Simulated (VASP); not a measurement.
# MgRh (Pm-3m) in VASP: single point with r2SCAN

Aim: the single point of MgRh with r2SCAN.

Program: VASP 6.6.1. These are calculated values, not measurements. Logs are shortened: lines on timing, memory, paths and dates and some standing lists are left out, and cuts for length are marked.

### Step 1. The cell of the first run

The structure is cubic, space group Pm-3m (No. 221). The conventional cell has a = 3.099 Å, b = 3.099 Å, c = 3.099 Å, α = 90.00°, β = 90.00°, γ = 90.00°. Mg (site symmetry m-3m) has 8 Rh at 2.68 Å and 6 Mg at 3.10 Å within 3.5 Å. Within 3.5 Å of Rh (site symmetry m-3m) lie 8 Mg at 2.68 Å and 6 Rh at 3.10 Å.

### Step 2. Single point, r2SCAN

File POSCAR:

```
MgRh
1.0
    3.0992000000      0.0000000000      0.0000000000
    0.0000000000      3.0992000000      0.0000000000
    0.0000000000      0.0000000000      3.0992000000
Mg Rh
1 1
Direct
    0.0000000000      0.0000000000      0.0000000000
    0.5000000000      0.5000000000      0.5000000000
```

File INCAR.step1:

```
SYSTEM = MgRh
PREC     = Accurate       ! precision mode
ENCUT    = 520            ! plane-wave cutoff, eV
ISMEAR   = 0              ! smearing method
SIGMA    = 0.15           ! smearing width, eV
LREAL    = .FALSE.        ! projectors in reciprocal space
LASPH    = .TRUE.         ! aspherical terms in the spheres
NELM     = 100            ! most SCF steps
NBANDS   = 16             ! bands
GGA      = PE             ! functional
ALGO     = Normal         ! electronic algorithm
EDIFF    = 1E-4           ! SCF threshold, eV
LWAVE    = .TRUE.         ! write WAVECAR
LCHARG   = .FALSE.        ! write CHGCAR
```

File INCAR.step2:

```
SYSTEM = MgRh
PREC     = Accurate       ! precision mode
ENCUT    = 520            ! plane-wave cutoff, eV
EDIFF    = 1E-6           ! SCF threshold, eV
ISMEAR   = 0              ! smearing method
SIGMA    = 0.15           ! smearing width, eV
LREAL    = .FALSE.        ! projectors in reciprocal space
LASPH    = .TRUE.         ! aspherical terms in the spheres
NELM     = 100            ! most SCF steps
ALGO     = Normal         ! electronic algorithm
ISIF     = 2              ! what is computed and relaxed
LWAVE    = .FALSE.        ! write WAVECAR
LCHARG   = .FALSE.        ! write CHGCAR
METAGGA  = R2SCAN         ! meta-GGA
LMIXTAU  = .TRUE.       
NBANDS   = 16             ! bands
ISTART   = 1
```

File KPOINTS:

```
regular mesh
0
G
  16 16 16
  0 0 0
```

Potentials or basis: VASP PAW PBE potentials, release 64 (Mg, Rh_pv).

Started as:

```sh
$ cat potpaw_PBE.64/Mg/POTCAR potpaw_PBE.64/Rh_pv/POTCAR > POTCAR
$ cp INCAR.step1 INCAR
$ mpirun -np 1 vasp_std > vasp.out
$ cp INCAR.step2 INCAR
$ mpirun -np 1 vasp_std > vasp.out
```

OUTCAR:

```text
SYSTEM = MgRh
   PREC = Accurate
   ENCUT = 520
   EDIFF = 1E-6
   ISMEAR = 0
   LREAL = .FALSE.
   LASPH = .TRUE.
   NELM = 100
   ISIF = 2
   METAGGA = R2SCAN
   ISTART = 1

 ion  position               nearest neighbor table
   1  0.000  0.000  0.000-   2 2.68   2 2.68   2 2.68   2 2.68   2 2.68   2 2.68   2 2.68   2 2.68

   2  0.500  0.500  0.500-   1 2.68   1 2.68   1 2.68   1 2.68   1 2.68   1 2.68   1 2.68   1 2.68

  LATTYP: Found a simple cubic cell.
 ALAT       =     3.0992000000

  Lattice vectors:

 A1 = (   3.0992000000,   0.0000000000,   0.0000000000)
 A2 = (   0.0000000000,   3.0992000000,   0.0000000000)
 A3 = (   0.0000000000,   0.0000000000,   3.0992000000)

Analysis of symmetry for initial positions (statically):
=====================================================================
 Subroutine PRICEL returns:
 Original cell was already a primitive cell.

 Routine SETGRP: Setting up the symmetry group for a
 simple cubic supercell.

 Subroutine GETGRP returns: Found 48 space group operations
 (whereof 48 operations were pure point group operations)
 out of a pool of 48 trial point group operations.

The static configuration has the point symmetry O_h .

Analysis of symmetry for dynamics (positions and initial velocities):
=====================================================================
 Subroutine PRICEL returns:
 Original cell was already a primitive cell.

 Routine SETGRP: Setting up the symmetry group for a
 simple cubic supercell.

 Subroutine GETGRP returns: Found 48 space group operations
 (whereof 48 operations were pure point group operations)
 out of a pool of 48 trial point group operations.

The dynamic configuration has the point symmetry O_h .

 Subroutine INISYM returns: Found 48 space group operations
 (whereof 48 operations are pure point group operations),
 and found     1 'primitive' translations

----------------------------------------------------------------------------------------

                                     Primitive cell

  volume of cell :      29.7679

  direct lattice vectors                    reciprocal lattice vectors
     3.099200000  0.000000000  0.000000000     0.322663913  0.000000000  0.000000000
     0.000000000  3.099200000  0.000000000     0.000000000  0.322663913  0.000000000
     0.000000000  0.000000000  3.099200000     0.000000000  0.000000000  0.322663913

  length of vectors
     3.099200000  3.099200000  3.099200000     0.322663913  0.322663913  0.322663913

  position of ions in fractional coordinates (direct lattice)
     0.000000000  0.000000000  0.000000000
     0.500000000  0.500000000  0.500000000

  ion indices of the primitive-cell ions
   primitive index   ion index
                 1           1
                 2           2

----------------------------------------------------------------------------------------

 KPOINTS: regular mesh

Automatic generation of k-mesh.
 Grid dimensions read from file:
 generate k-points for:   16   16   16

 Generating k-lattice:

  Cartesian coordinates                     Fractional coordinates (reciprocal lattice)
     0.020166495  0.000000000  0.000000000     0.062500000  0.000000000  0.000000000
     0.000000000  0.020166495  0.000000000     0.000000000  0.062500000  0.000000000
     0.000000000  0.000000000  0.020166495     0.000000000  0.000000000  0.062500000

  Length of vectors
     0.020166495  0.020166495  0.020166495

  Shift w.r.t. Gamma in fractional coordinates (k-lattice)
     0.000000000  0.000000000  0.000000000

 Subroutine IBZKPT returns following result:
 ===========================================

 Found    165 irreducible k-points:

 Following reciprocal coordinates:
            Coordinates               Weight
  0.000000  0.000000  0.000000      1.000000
  0.062500  0.000000  0.000000      6.000000
  0.125000  0.000000  0.000000      6.000000
  0.187500  0.000000  0.000000      6.000000
  0.250000  0.000000  0.000000      6.000000
  0.312500  0.000000  0.000000      6.000000
[... 16 lines left out ...]
  0.437500  0.125000  0.000000     24.000000
  0.500000  0.125000  0.000000     12.000000
 [... further k-points ...]
   k-points           NKPTS =    165   k-points in BZ     NKDIM =    165   number of bands    NBANDS=     16
   number of dos      NEDOS =    301   number of ions     NIONS =      2
   total plane-waves  NPLWV =  13824
   dimension x,y,z NGX =    24 NGY =   24 NGZ =   24
   dimension x,y,z NGXF=    48 NGYF=   48 NGZF=   48
   ions per type =               1   1
   NGX,Y,Z   is equivalent  to a cutoff of  12.87, 12.87, 12.87 a.u.
   NGXF,Y,Z  is equivalent  to a cutoff of  25.75, 25.75, 25.75 a.u.
 SYSTEM =  MgRh
   PREC   = accura    normal or accurate (medium, high low for compatibility)
   ISTART =      1    job   : 0-new  1-cont  2-samecut
   ICHARG =      0    charge: 1-file 2-atom 10-const
   ISPIN  =      1    spin polarized calculation?
   LNONCOLLINEAR =      F non collinear calculations
   LSORBIT =      F    spin-orbit coupling
   LASPH  =      T    aspherical Exc in radial PAW
   ENCUT  =  520.0 eV  38.22 Ry    6.18 a.u.   5.76  5.76  5.76*2*pi/ulx,y,z
   NELM   =    100;   NELMIN=  2; NELMDL=  0     # of ELM steps
   EDIFF  = 0.1E-05   stopping-criterion for ELM
   LREAL  =      F    real-space projection
   EDIFFG = 0.1E-04   stopping-criterion for IOM
   NSW    =      0    number of steps for IOM
   IBRION =     -1    ionic relax: 0-MD 1-quasi-New 2-CG
   NFREE  =      0    steps in history (QN), initial steepest desc. (CG)
   ISIF   =      2    stress and relaxation
   ISYM   =      2    0-nonsym 1-usesym 2-fastsym
   POTIM  = 0.5000    time-step for ionic-motion
   TEBEG  =    0.0;   TEEND  =   0.0 temperature during run
   PSTRESS=    0.0 pullay stress
   NELECT =      17.0000    total number of electrons
   NUPDOWN=      -1.0000    fix difference up-down
   EMIN   =  10.00;   EMAX   =-10.00  energy-range for DOS
   EFERMI =   0.00;   METHOD = LEGACY
   ISMEAR =     0;   SIGMA  =   0.15  broadening in eV -4-tet -1-fermi 0-gaus
   EFERMI_NEDOS =   21; number of points for ismear=-14 and -15
   IALGO  =     38    algorithm
   IMIX   =      4    mixing-type and parameters
     AMIX     =   0.40;   BMIX     =  1.00
     AMIX_MAG =   1.60;   BMIX_MAG =  1.00
  volume/ion in A,a.u.               =      14.88       100.44
  Fermi-wavevector in a.u.,A,eV,Ry     =   1.358235  2.566692 25.100054  1.844802
  Thomas-Fermi vector in A             =   2.485085
   LORBIT       =      0    0 simple, 1 ext, 2 COOP (PROOUT), +10 PAW based schemes
   METAGGA = R2SCAN    functional components
   LHFCALC =     F    Hartree Fock is set to
   AEXX    =    0.0000 exact exchange contribution
   IVDW    =     0    specifies the selected vdW correction
   LEPSILON=     F    determine dielectric tensor
   LRPA    =     F    only Hartree local field effects (RPA)
 non-spin polarized calculation
 Gauss-broadening in eV      SIGMA  =   0.15
  energy-cutoff  :      520.00
  volume of cell :       29.77
 maximum number of plane-waves:       840
 NGX is ok and might be reduce to    24
   NGX = 11   NGY = 11   NGZ = 11

 number of electron      17.0000011 magnetization

 Free energy of the ion-electron system (eV)
  ---------------------------------------------------
  ext. energy  EPLUGINS =         0.00000000
  ---------------------------------------------------
  free energy    TOTEN  =       -29.25539967 eV

  energy without entropy =      -29.24287968  energy(sigma->0) =      -29.24913967

 E-fermi :   6.6044     XC(G=0): -12.5586

 val. band max:        6.5795332993   @ k =   0.5000   0.2500   0.0625
 cond. band min:       6.6171783666   @ k =   0.5000   0.3750   0.2500
 fundamental gap:      0.0376450673
 Fermi energy:         6.6043570238

 k-point     1 :       0.0000    0.0000    0.0000
  band No.  band energies     occupation
      1     -39.9797      2.00000
      2     -39.9797      2.00000
      3     -39.9797      2.00000
      4      -0.7121      2.00000
      5       3.6008      2.00000
      6       3.6008      2.00000
[... 8 lines left out ...]
     15      24.6656      0.00000
     16      26.4010      0.00000

 k-point     2 :       0.0625    0.0000    0.0000
  band No.  band energies     occupation
      1     -39.9836      2.00000
      2     -39.9794      2.00000
      3     -39.9794      2.00000
      4      -0.6391      2.00000
      5       3.6197      2.00000
      6       3.6343      2.00000
[... 8 lines left out ...]
     15      24.8920      0.00000
     16      26.4022      0.00000

 k-point     3 :       0.1250    0.0000    0.0000
  band No.  band energies     occupation
      1     -39.9948      2.00000
      2     -39.9785      2.00000
      3     -39.9785      2.00000
      4      -0.4234      2.00000
      5       3.6739      2.00000
      6       3.7289      2.00000
[... 8 lines left out ...]
     15      25.5837      0.00000
     16      26.4077      0.00000

 k-point     4 :       0.1875    0.0000    0.0000
  band No.  band energies     occupation
      1     -40.0116      2.00000
      2     -39.9772      2.00000
      3     -39.9772      2.00000
      4      -0.0751      2.00000
      5       3.7571      2.00000
      6       3.8665      2.00000
[... 8 lines left out ...]
     15      26.3357      0.00000
     16      26.3357      0.00000
[... 324 lines left out ...]
 k-point    22 :       0.3750    0.1250    0.0000
  band No.  band energies     occupation
      1     -40.0660      2.00000
      2     -39.9875      2.00000
      3     -39.9716      2.00000
      4       1.7633      2.00000
      5       3.9819      2.00000
      6       4.2391      2.00000
[... 8 lines left out ...]
     15      23.6480      0.00000
     16      23.9453      0.00000

 k-point    23 :       0.4375    0.1250    0.0000
  band No.  band energies     occupation
      1     -40.0770      2.00000
      2     -39.9866      2.00000
      3     -39.9707      2.00000
      4       2.2829      2.00000
      5       3.7852      2.00000
      6       4.2692      2.00000
[... 8 lines left out ...]
     15      22.9427      0.00000
     16      24.5034      0.00000

 k-point    24 :       0.5000    0.1250    0.0000
  band No.  band energies     occupation
      1     -40.0808      2.00000
      2     -39.9863      2.00000
      3     -39.9703      2.00000
      4       2.5369      2.00000
      5       3.6381      2.00000
      6       4.2853      2.00000
[... 8 lines left out ...]
     15      22.6471      0.00000
     16      24.8688      0.00000

 [... further k-points ...]
[... 5 lines left out ...]
  --------------------------------------------------------------------------------------
  -------------------------------------------------------------------------------------
  Total       -0.2224581     -0.2224581     -0.2224581      0.0000000     -0.0000000      0.0000000
  in kB      -11.9731940    -11.9731940    -11.9731940      0.0000000     -0.0000000      0.0000000
  external PRESSURE =     -11.9731940 kB  Pullay stress =       0.0000000 kB

 VOLUME and BASIS-vectors are now :
 -----------------------------------------------------------------------------
  energy-cutoff  :      520.00
  volume of cell :       29.77
      direct lattice vectors                 reciprocal lattice vectors
     3.099200000  0.000000000  0.000000000     0.322663913  0.000000000  0.000000000
     0.000000000  3.099200000  0.000000000     0.000000000  0.322663913  0.000000000
     0.000000000  0.000000000  3.099200000     0.000000000  0.000000000  0.322663913

 POSITION                                       TOTAL-FORCE (eV/Angst)
 -----------------------------------------------------------------------------------
      0.00000      0.00000      0.00000         0.000000      0.000000      0.000000
      1.54960      1.54960      1.54960         0.000000      0.000000      0.000000
 -----------------------------------------------------------------------------------
    total drift:                                0.000000     -0.000000     -0.000000

  FREE ENERGIE OF THE ION-ELECTRON SYSTEM (eV)
  ---------------------------------------------------
  free  energy   TOTEN  =       -29.2553996669 eV

  energy  without entropy=      -29.2428796788  energy(sigma->0) =      -29.24913967
```

Run time: 1.9 min. Hardware: 1 thread of Intel Xeon Platinum 8259CL at 2.50GHz (Skylake/Cascade Lake), shared host; peak memory 0.21 GiB.

Results:

```
Free energy            : -29.2554 eV
Pressure               : -1.2 GPa
Band gap on the k mesh : zero (an odd number of electrons rules out a gap without spin polarisation)
```

Caveat: the PAW data sets were made with another functional, which shifts forces and pressure a little.

The gap in the log of VASP goes by the Fermi energy; the results here count the filled bands.